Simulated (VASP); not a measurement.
A run of VASP 6.6.1 is set up as follows.

Contents of POSCAR:

```
TePb2S
1.0
    4.4744940000      0.0000000000      0.0000000000
    0.0000000000      4.4744940000      0.0000000000
    0.0000000000      0.0000000000      6.3508530000
Pb Te S
2 1 1
Direct
    0.5000000000      0.5000000000      0.5000000000
    0.0000000000      0.0000000000      0.0000000000
    0.5000000000      0.5000000000      0.0000000000
    0.0000000000      0.0000000000      0.5000000000
```

INCAR.step1

```
SYSTEM = TePb2S
  PREC = Accurate
  ENCUT = 500
  EDIFF = 1E-8
  ISMEAR = 0
  SIGMA = 0.01
  LREAL = .False.
  LASPH = .True.
  NELM = 60
  ALGO = Normal
  LWAVE = .True.
  LCHARG = .False.
  GGA = PS
  KPAR = 4
```

Contents of INCAR.step2:

```
SYSTEM = TePb2S
  PREC = Accurate
  ENCUT = 500
  EDIFF = 1E-8
  ISMEAR = 0
  SIGMA = 0.01
  LREAL = .False.
  LASPH = .True.
  NELM = 1
  ALGO = Exact
  LWAVE = .True.
  LCHARG = .False.
  GGA = PS
  NBANDS = 401
  LOPTICS = .True.
  ISTART = 1
  KPAR = 4
```

INCAR.step3

```
SYSTEM = TePb2S
  PREC = Accurate
  ENCUT = 500
  EDIFF = 1E-8
  ISMEAR = 0
  SIGMA = 0.01
  LREAL = .False.
  LASPH = .True.
  ALGO = EVGW0
  LWAVE = .False.
  LCHARG = .False.
  GGA = PS
  NELMGW = 1
  NBANDS = 401
  ENCUTGW = 120
  NOMEGA = 50
  PRECFOCK = Fast
  ISTART = 1
  NBANDSGW = 30
  KPAR = 4
```

The input KPOINTS:

```
regular mesh
0
Gamma
  4 4 2
  0 0 0
```

Potentials or basis: VASP PAW PBE potentials, release 64 (Pb_d_GW, Te_GW, S_GW).

Launch:

```bash
$ cat potpaw_PBE.64/Pb_d_GW/POTCAR potpaw_PBE.64/Te_GW/POTCAR potpaw_PBE.64/S_GW/POTCAR > POTCAR
$ cp INCAR.step1 INCAR
$ mpirun -np 4 vasp_std > vasp.out
$ cp INCAR.step2 INCAR
$ mpirun -np 4 vasp_std > vasp.out
$ cp INCAR.step3 INCAR
$ mpirun -np 4 vasp_std > vasp.out
```

(1) Predict the quasiparticle gap.

(2) Predict the least direct quasiparticle gap.

(3) Estimate the band gap on the k mesh, mean-field level.

Results:

(1) 0.95 eV.

(2) 0.95 eV.

(3) 0.05 eV, direct.

Caveat: the k mesh is coarse (spacing up to 0.49 Å⁻¹), so the values aren't converged; bands, screening cutoff and mesh are small and nothing is extrapolated, so the quasiparticle values aren't converged; spin-orbit coupling is left out, which as a rule narrows the gap of such compounds by several tenths of an eV.

Cost: the VASP run behind this (4 atoms in its input) took 17 min on 4 MPI ranks of Intel Xeon Platinum 8488C (Sapphire Rapids). The host was shared with other jobs.
